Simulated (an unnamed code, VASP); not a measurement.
# AlSi23O48 (Al_Si) in two plane-wave programs

One calculation is typed for both programs; each brings its own data sets. How far apart do they land? The cell is taken from a series of runs on this material, whose earlier steps may have relaxed, scaled, displaced or heated it; both programs get it as it stands.

Program: the unnamed code. Level of theory: plane waves, with VASP 6.6.1 beside it; r2SCAN. Results are calculated unless marked as measured.

### 1. Set-up

The cell holds 72 atoms: 23 Si, 48 O and 1 Al. Its edges and angles: a = 9.842 Å, b = 9.842 Å, c = 10.833 Å, α = 90.0°, β = 90.0°, γ = 120.0°. It derives from SiO2 (SiO2 (P3_121)). Nearest the centre at fractional (0.266, 0.266, 0.500): Al72 at 0.09 Å, O24 at 1.69 Å, O33 at 1.69 Å, O31 at 1.78 Å, O29 at 1.78 Å, Si2 at 3.03 Å, Si5 at 3.04 Å, Si11 at 3.11 Å.

As a file:

```
Si O Al
1.0
     9.84220    0.00000    0.00000
    -4.92110    8.52360    0.00000
     0.00000    0.00000   10.83307
Si O Al
23 48 1
Direct
  0.26802 0.26756 0.99986
  0.00478 0.23213 0.33121
  0.23740 0.00321 0.16916
  0.00368 0.23704 0.83056
  0.23258 0.00442 0.66868
  0.26448 0.76633 0.00105
  0.00045 0.73563 0.33332
  0.23138 0.49814 0.16708
  0.26415 0.77064 0.50384
  0.99843 0.73107 0.83194
  0.23557 0.50738 0.66508
  0.76691 0.26399 0.99885
  0.50771 0.23508 0.33467
  0.73162 0.99786 0.16794
  0.77097 0.26382 0.49596
  0.49871 0.23089 0.83282
  0.73589 0.00014 0.66654
  0.76370 0.76322 0.99985
  0.49483 0.73334 0.33583
  0.73734 0.49788 0.16467
  0.76132 0.76094 0.50002
  0.49832 0.73702 0.83517
  0.73392 0.49445 0.66411
  0.14017 0.20481 0.37958
  0.29585 0.42947 0.06024
  0.06625 0.36331 0.22106
  0.20953 0.13611 0.10696
  0.37032 0.07271 0.27450
  0.45023 0.29893 0.44446
  0.13665 0.20922 0.89272
  0.29989 0.45010 0.55547
  0.07321 0.36971 0.72504
  0.20505 0.13975 0.62047
  0.36385 0.06584 0.77875
  0.42993 0.29533 0.93957
  0.13379 0.70830 0.39479
  0.29161 0.92792 0.06022
  0.07402 0.86848 0.22721
  0.20614 0.63432 0.10766
  0.36023 0.57189 0.27606
  0.42523 0.79502 0.44338
  0.13212 0.70448 0.89446
  0.29317 0.93505 0.55827
  0.07149 0.86107 0.72504
  0.20423 0.64554 0.61580
  0.36080 0.57639 0.77877
  0.42905 0.79854 0.94330
  0.64604 0.20395 0.38389
  0.79896 0.42846 0.05674
  0.57662 0.36051 0.22110
  0.70516 0.13162 0.10544
  0.86161 0.07087 0.27487
  0.93535 0.29271 0.44155
  0.63480 0.20558 0.89233
  0.79545 0.42494 0.55638
  0.57254 0.35979 0.72388
  0.70857 0.13344 0.60498
  0.86878 0.07371 0.77260
  0.92851 0.29140 0.93953
  0.62975 0.70489 0.39322
  0.79092 0.92408 0.06114
  0.56854 0.86346 0.22679
  0.70638 0.63076 0.10609
  0.86913 0.57348 0.27157
  0.92296 0.79007 0.43937
  0.63139 0.70614 0.89351
  0.79037 0.92259 0.56057
  0.57373 0.86888 0.72831
  0.70554 0.62949 0.60690
  0.86407 0.56797 0.77312
  0.92459 0.79036 0.93869
  0.27458 0.27415 0.50000
```

### 2. The unnamed code: single point, r2SCAN

The unnamed code runs on its PAW soft_1 files.

With cell and atoms fixed, the geometry can't cause a difference; cores, projectors, grids and the points listed under the comparison can.

input.yaml

```yaml
crystal:
  checkpoint: "../qm1.relax.run"
  host: checkpoint
basis:
  ecutwfc: 500
  xc_grid: 2
hamiltonian:
  xc: r2scan
  pseudopotentials: { kind: paw, paw: { folder: soft_1 } }
kpoints:
  mp_grid: { grid: [2, 2, 2], shift: [0.5, 0.5, 0.5] }
scf:
  occupations: { method: fermi_dirac, width: 0.01 }
  max_iter: 60
output:
  forces: true
  eigenvalues: true
  charged_corrections: { defect_position: [0.265514, 0.265514, 0.5] }
checkpoint:
  read: "../qm1.relax.run"
  write: "../qm1.point_neutral.run"
  compress: false
  write_wavefunctions: false
  write_every: 100000
magnetization:
  spin_polarized: true
  initial_magnetization: 1
  spin_locking: { lock_magnetization: hard }
```

The run is started by

```sh
dft run input.yaml --threads 8 --pin off --max-ram 22609MiB --backend cpu --events-out ev --progress --plain --runs-dir out
```

Numbers of over 12 decimals in the logs are rounded to 6 here.

Log:

```text
Warning: This run holds its total moment fixed (magnetization.spin_locking.lock_magnetization: hard) and mixes its density by anderson or broyden (scf.mixing.algorithm, typed or taken by auto). Slabs with a fixed moment have converged under broyden above another state at the same moment, at the default mixing steps and at smaller ones, and under scf.lower_state_search: standard, light or off a state that such a mixer [...]
checkpoint.read: neither the saved density nor the saved orbitals are used: the state is of another total charge, and does not settle where this run's electrons and spins go. The run starts from its atoms. Which states do: the manual's quickstart, A charge series.
crystal.checkpoint: the structure is that of <dir>, a `relax` run, at its step 5: its result, under r2scan at a charge of -1 e; 72 atoms read, 0 with a starting moment; this deck's charge is 0 e; no density is read with it (checkpoint.read); crystal.structure_sha256 for this input is
Engine: dft, aarch64-unknown-linux-gnu
Pseudopotentials: kind: paw
Pseudopotential: Si, paw, valence charge 4, recommended cutoff 500 eV (meta_gga), soft_1/Si.paw
Pseudopotential: O, paw, valence charge 6, recommended cutoff 500 eV (meta_gga), soft_1/O.paw
Pseudopotential: Al, paw, valence charge 3, recommended cutoff 500 eV (meta_gga), soft_1/Al.paw
Functional definition: r2SCAN
  parameter k0 = 0.174
  parameter k1 = 0.065
  parameter a1 = 4.9479
  exchange = r2scan_x(k0 = k0, k1 = k1, a1 = a1)
  correlation = r2scan_c
Crystal: 72 atoms, lattice volume = 908.797 Å³
Basis set: ecut = 500 eV, 23025 PW (Γ), exchange–correlation on 144×144×160 points (8 copies of the dense FFT grid, shifted against one another)
Bands: 264, of which v1, the nominal top of the filled ones, is band 192 counted from 1 (191 counted from 0)
Symmetry: 1 space group operations
Space group: P1 (ITA 1), of the structure as read, at distance tolerance 9.7e-5 Å
Magnetic group: BNS 1.1 (UNI 1), of the structure as read, at distance tolerance 9.7e-5 Å
k-points: 4 of 8 (time reversal used)
Non-local potential: Si, projectors of the file, l = 0: 2, l = 1: 2, l = 2: 1
Non-local potential: O, projectors of the file, l = 0: 2, l = 1: 2, l = 2: 1
Non-local potential: Al, projectors of the file, l = 0: 2, l = 1: 2, l = 2: 1
PAW form: soft (Blöchl's): semilocal exchange-correlation on the pseudo side does not see the compensation charge
PAW frozen core: Si, regenerated for the run's functional (the file was generated under x = pbe(κ = 0.804, μ = 0.219515), c = pbe(β = 0.066725))
PAW frozen core: O, regenerated for the run's functional (the file was generated under x = pbe(κ = 0.804, μ = 0.219515), c = pbe(β = 0.066725))
PAW frozen core: Al, regenerated for the run's functional (the file was generated under x = pbe(κ = 0.804, μ = 0.219515), c = pbe(β = 0.066725))
PAW one-centre angular grid: Si, 302 points (default); XC on 160 Gauss nodes
PAW one-centre angular grid: O, 302 points (default); XC on 160 Gauss nodes
PAW one-centre angular grid: Al, 302 points (default); XC on 160 Gauss nodes
Initial density: superposition of atomic densities (chi_scale 0.1, normalization cell, long waves kept (reshape's long-wave potential 0.03 eV rms))
Starting moments: Σ|m| = 1 μB on 72 of 72 sites
Initial wavefunctions: pseudopotential atomic-orbital guess
Functional: x = r2scan, c = r2scan; τ floored in thin density (d = 2e-4 eV/Å³)
SCF iter   1: F=—  HF=-42649.196771 eV  |F-HF|=—  |Δ(HF+E_count)|=         —  Δρ=6.52e-2 (↑6.52e-2 ↓6.40e-2)  dr2=1.39e2  dr2_τ=4.01e0  dr2_m=1.14e-2  M=1.000 μB ∫|m|=1.004 μB  β_m=1.20  ethr=3.10e-3  ⟨swp⟩=6.0  Hψ=9404  notcnv=0  defer=182
preconditioner: auto → Kerker (q_TF=auto, 2.362 Å⁻¹)  [metal: Δε(μ)=0.011 eV  Ē_g=19.089 eV  σ=0.010 eV  W_gap=0.26  n_scr=212 (ndim 8)  ℏωp=24.1 eV  f_vac=0.004  D(μ)=51.49/eV (n_scr^D=502)]
spin=Collinear: Kerker preconditioning applied to the charge; magnetization (m = ρ↑ − ρ↓) channel mixes plain (no charge-response kernel on spin).
SCF iter   2: F=—  HF=-42625.700810 eV  |F-HF|=—  |Δ(HF+E_count)|=    2.35e1  Δρ=3.71e-2 (↑3.71e-2 ↓3.70e-2)  dr2=4.96e1  dr2_τ=3.87e-1  dr2_m=3.77e-3  M=1.000 μB ∫|m|=1.114 μB  β_m=1.20  ethr=3.10e-3  ⟨swp⟩=2.5  Hψ=4034  notcnv=0  defer=524  κ⁻¹=1.0e0(r=1)
SCF iter   3: F=—  HF=-42619.782045 eV  |F-HF|=—  |Δ(HF+E_count)|=    5.92e0  Δρ=1.80e-2 (↑1.74e-2 ↓1.80e-2)  dr2=6.73e0  dr2_τ=9.88e-2  dr2_m=4.00e-2  M=1.000 μB ∫|m|=1.194 μB  β_m=1.20  ethr=3.10e-3  ⟨swp⟩=3.0  Hψ=3220  notcnv=0  defer=524  κ⁻¹=6.2e-2(r=2)
[...]
k-point 1 ↑: bands = [... 188 lower, 1.8597, 1.8786, 1.8990, 1.9225, 9.4208, 10.1289, 10.1627, 10.3322, ... 68 higher]
  k-point 2 ↑: bands = [... 188 lower, 1.8761, 1.8911, 1.9009, 1.9231, 8.9868, 10.0066, 10.4314, 10.9265, ... 68 higher]
  k-point 3 ↓: bands = [... 188 lower, 1.9153, 1.9266, 1.9914, 2.0626, 8.9954, 10.0321, 10.4533, 10.9405, ... 68 higher]
```

Run time: 3.4 min. Hardware: 8 threads of Arm Neoverse V2, shared host; peak memory 10 GiB.

In the SCF lines HF is the Harris–Foulkes energy and dr2 the Hartree energy of the density residual, in eV; the loop may stop once dr2 is under the threshold and the program's other checks hold. Hψ counts applications of the Hamiltonian.

### 3. VASP: single point, r2SCAN

The same cell, functional, mesh and smearing now go to VASP, with its own data sets.

Lines of VASP's logs that name or quote its potential files are left out.

INCAR

```
SYSTEM = AlSi23O48
PREC = Accurate
ENCUT = 580
EDIFF = 1E-06
NELM = 200
ISMEAR = -1
SIGMA = 0.01
LREAL = Auto
ALGO = Normal
METAGGA = R2SCAN
LASPH = .TRUE.
NBANDS = 241
ISPIN = 2
MAGMOM = -0 -0 -0 -0 -0 -0 -0 -0 -0 -0 -0 -0 -0 -0 -0 -0 -0 -0 -0 -0 -0 -0 -0 0.11 0 0.03 0.01 0.01 0.1 0.01 0.1 0.01 0.11 0.03 0 0 0 0 0.01 0.01 0 0.01 0.01 0.01 0.03 0.03 0.01 0.03 0.01 0.03 0.01 0.01 0.01 0.01 0 0.01 0 0 0 0 0 0 0 0 0 0 0 0 0 0 0 -0
LORBIT = 11
LWAVE = .FALSE.
LCHARG = .FALSE.
ISIF = 2
ISYM = 0
NUPDOWN = 1
GGA_COMPAT = .FALSE.
LMIXTAU = .TRUE.
```

POSCAR

```
AlSi23O48
1.0
    9.8422041343      0.0000000000      0.0000000000
   -4.9211020672      8.5235988096      0.0000000000
    0.0000000000      0.0000000000     10.8330695259
Si O Al
23 48 1
Direct
    0.2680154400      0.2675610709      0.9998585739
    0.0047816425      0.2321267080      0.3312058784
    0.2374018331      0.0032085594      0.1691606647
    0.0036822163      0.2370430245      0.8305575116
    0.2325815354      0.0044239452      0.6686771784
    0.2644757232      0.7663270722      0.0010517296
    0.0004543669      0.7356319558      0.3333246057
    0.2313812040      0.4981415710      0.1670756976
    0.2641533872      0.7706400406      0.5038362371
    0.9984343099      0.7310712446      0.8319437543
    0.2355745262      0.5073750549      0.6650849984
    0.7669075064      0.2639947588      0.9988535599
    0.5077102865      0.2350824275      0.3346680850
    0.7316220657      0.9978563883      0.1679408811
    0.7709679519      0.2638192193      0.4959641805
    0.4987132294      0.2308868446      0.8328174282
    0.7358947340      0.0001444477      0.6665367299
    0.7637037203      0.7632175432      0.9998507442
    0.4948312251      0.7333402629      0.3358308006
    0.7373433960      0.4978757440      0.1646654655
    0.7613173451      0.7609387719      0.5000234630
    0.4983241455      0.7370208040      0.8351704033
    0.7339208407      0.4944481327      0.6641138568
    0.1401650209      0.2048108109      0.3795836853
    0.2958458375      0.4294709692      0.0602358165
    0.0662451104      0.3633092400      0.2210600537
    0.2095310656      0.1361076560      0.1069612445
    0.3703166344      0.0727141418      0.2745034274
    0.4502342515      0.2989327249      0.4444576508
    0.1366472612      0.2092241206      0.8927231878
    0.2998912194      0.4501023296      0.5554713781
    0.0732114282      0.3697123150      0.7250401312
    0.2050500846      0.1397486088      0.6204679648
    0.3638476722      0.0658432216      0.7787459410
    0.4299257154      0.2953346436      0.9395731833
    0.1337887753      0.7083023613      0.3947935057
    0.2916148367      0.9279172154      0.0602190836
    0.0740233264      0.8684789875      0.2272131710
    0.2061388025      0.6343178923      0.1076553512
    0.3602318930      0.5718854416      0.2760610667
    0.4252335761      0.7950238309      0.4433822128
    0.1321226656      0.7044813685      0.8944567992
    0.2931678407      0.9350494851      0.5582652112
    0.0714864952      0.8610744582      0.7250354143
    0.2042318120      0.6455411886      0.6158001700
    0.3608000580      0.5763946892      0.7787738185
    0.4290493087      0.7985441120      0.9432951127
    0.6460357094      0.2039518600      0.3838916146
    0.7989587453      0.4284635723      0.0567426575
    0.5766172389      0.3605149513      0.2211038305
    0.7051628605      0.1316186933      0.1054359779
    0.8616122969      0.0708730358      0.2748712748
    0.9353535082      0.2927068981      0.4415496192
    0.6347973779      0.2055792577      0.8923278221
    0.7954534817      0.4249367496      0.5563842360
    0.5725365993      0.3597851851      0.7238772189
    0.7085697514      0.1334413185      0.6049838483
    0.8687849063      0.0737093219      0.7726015387
    0.9285144026      0.2913963639      0.9395303886
    0.6297459321      0.7048893949      0.3932206038
    0.7909207485      0.9240750557      0.0611435966
    0.5685355714      0.8634604136      0.2267930113
    0.7063777997      0.6307599844      0.1060903457
    0.8691297877      0.5734790060      0.2715662109
    0.9229608256      0.7900659115      0.4393687390
    0.6313883551      0.7061378479      0.8935098855
    0.7903678238      0.9225878910      0.5605693135
    0.5737298087      0.8688766502      0.7283081026
    0.7055380611      0.6294864805      0.6068955755
    0.8640693918      0.5679698560      0.7731186670
    0.9245920575      0.7903614852      0.9386899676
    0.2745766028      0.2741536547      0.5000025344
```

KPOINTS

```
Points of the shifted mesh
8
Reciprocal
 0.2500000000  0.2500000000  0.2500000000 1
 0.2500000000  0.2500000000  0.7500000000 1
 0.2500000000  0.7500000000  0.2500000000 1
 0.2500000000  0.7500000000  0.7500000000 1
 0.7500000000  0.2500000000  0.2500000000 1
 0.7500000000  0.2500000000  0.7500000000 1
 0.7500000000  0.7500000000  0.2500000000 1
 0.7500000000  0.7500000000  0.7500000000 1
```

Potentials, in the order of the species: Si, O and Al (PBE family, release 64).

The run is started by

```sh
export OMP_NUM_THREADS=3
mpirun -np 1 vasp_std
```

Log:

```text
[banner, memory and clock lines left out]
running    1 mpi-ranks, on    1 nodes
[...]
Offloading initialized ...    1 GPUs detected
[...]
|                                                                             |
|               ----> ADVICE to this user running VASP <----                  |
|                                                                             |
|     You enforced a specific xc type in the INCAR file but a different       |
|     [... a line on the potential file left out ...]
|     I HOPE YOU KNOW WHAT YOU ARE DOING!                                     |
|                                                                             |

 LDA part: xc-table for (None), standard interpolation
 POSCAR, INCAR and KPOINTS ok, starting setup
[...]
entering main loop
       N       E                     dE             d eps       ncg     rms          rms(c)
DAV:   1     0.244174461280E+04    0.24417E+04   -0.21813E+05  7792   0.164E+03
DAV:   2    -0.679100297450E+03   -0.31208E+04   -0.30500E+04  9224   0.363E+02
DAV:   3    -0.895241836948E+03   -0.21614E+03   -0.21488E+03  9168   0.100E+02
DAV:   4    -0.898680906048E+03   -0.34391E+01   -0.34270E+01  9160   0.134E+01
[...]
DAV:  20    -0.710661704906E+03   -0.73313E-05   -0.21009E-05  9184   0.126E-02    0.184E-02
DAV:  21    -0.710661707385E+03   -0.24790E-05   -0.67476E-06  8432   0.695E-03    0.146E-02
DAV:  22    -0.710661707822E+03   -0.43763E-06   -0.21451E-06  6352   0.469E-03
   1 F= -.71066171E+03 E0= -.71066057E+03  d E =-.226975E-02  mag=     1.0000
```

OUTCAR, selected parts (step 3):

```text
  FREE ENERGIE OF THE ION-ELECTRON SYSTEM (eV)
  ---------------------------------------------------
  free  energy   TOTEN  =      -710.6617078224 eV

  energy  without entropy=     -710.6594380736  energy(sigma->0) =     -710.66057295

 magnetization (x)
# of ion       s       p       d       tot
------------------------------------------
    1       -0.000  -0.000   0.000  -0.000
    2       -0.001  -0.003   0.000  -0.004
    3       -0.000  -0.000   0.000  -0.000
    4       -0.000  -0.000   0.000  -0.000
    5       -0.001  -0.003   0.000  -0.004
    6       -0.000  -0.000   0.000  -0.001
    7       -0.000  -0.000   0.000  -0.000
    8       -0.000  -0.000   0.000  -0.001
    9       -0.000  -0.001   0.000  -0.001
   10       -0.000  -0.000   0.000  -0.000
   11       -0.001  -0.003   0.000  -0.004
   12       -0.000  -0.000   0.000  -0.001
   13       -0.001  -0.003   0.000  -0.004
[...]
--------------------------------------------------
tot          0.006   0.860   0.000   0.867

[... 2 further parts left out ...]
[key lines of the parts left out:]
E-fermi :   0.6246
```

The run ends at a pressure of 0.45 GPa, with forces up to 1.5 eV/Å.

### 4. Side by side

Known differences besides the potentials themselves: VASP starts from the moments at which the unnamed code ended; VASP keeps PBE cores, the unnamed code makes them for the functional; the cutoff is 500 eV in the unnamed code and 580 eV in VASP (PREC = Accurate, projectors in real space); site moments are counted in spheres of each program's own size. Total energies have different zeros and are not compared.

Both answers:

| quantity | unnamed code | VASP | difference |
| --- | --- | --- | --- |
| total moment, fixed by the input (μB) | 1.00 | 1.00 | 0.00 |
| moment on O24 (μB) | 0.11 | 0.13 | -0.01 |
| moment on O33 (μB) | 0.11 | 0.13 | -0.01 |
| moment on O31 (μB) | 0.10 | 0.11 | -0.01 |
| moment on O29 (μB) | 0.10 | 0.11 | -0.01 |

Forces on 7 of the 72 atoms, those with the largest forces and the largest differences (eV/Å; atoms numbered as in POSCAR):

| atom | unnamed code x, y, z | VASP x, y, z |
| --- | --- | --- |
| Si2 | -1.395, -0.005, -0.603 | -1.418, -0.019, -0.612 |
| Si5 | 0.698, -1.213, 0.600 | 0.697, -1.242, 0.610 |
| Si11 | -0.747, 0.344, 1.001 | -0.789, 0.349, 1.038 |
| Si13 | 0.670, -0.474, -1.000 | 0.694, -0.506, -1.036 |
| O24 | 0.679, -0.029, 0.312 | 0.734, -0.019, 0.350 |
| O31 | 0.338, -0.208, -0.412 | 0.368, -0.247, -0.453 |
| O33 | -0.359, 0.572, -0.316 | -0.379, 0.626, -0.354 |

The forces differ by 13 meV/Å r.m.s., which is 4.9 % of the r.m.s. force of 0.272 eV/Å (both taken over all components).

### 5. Results

```yaml
r_m_s_force_difference_single_point_r2scan: 4.9 % of the r.m.s. force
```

In words: The r.m.s. force difference is 4.9 % of the r.m.s. force (single point, r2SCAN), beyond the 3 % picked in this series as the mark of a large difference. What causes the difference of the single point, r2SCAN pair stays open here. How closely two codes agree says nothing of how well the functional describes the real material.

[Lines on the potential files, build, host, timing and source positions are cut from VASP's logs without a mark.]

[Logs are printed without paths, hosts, clocks, repeated set-up lines and the standing remarks that a program may print on its own settings, such as how far it seeks lower states.]

[Hosts, paths, dates, database ids (printed as entryN), source tags and the programs' standing remarks are cut or masked in the printed files.]

[VASP runs that did not converge can be left out without a line of their own.]
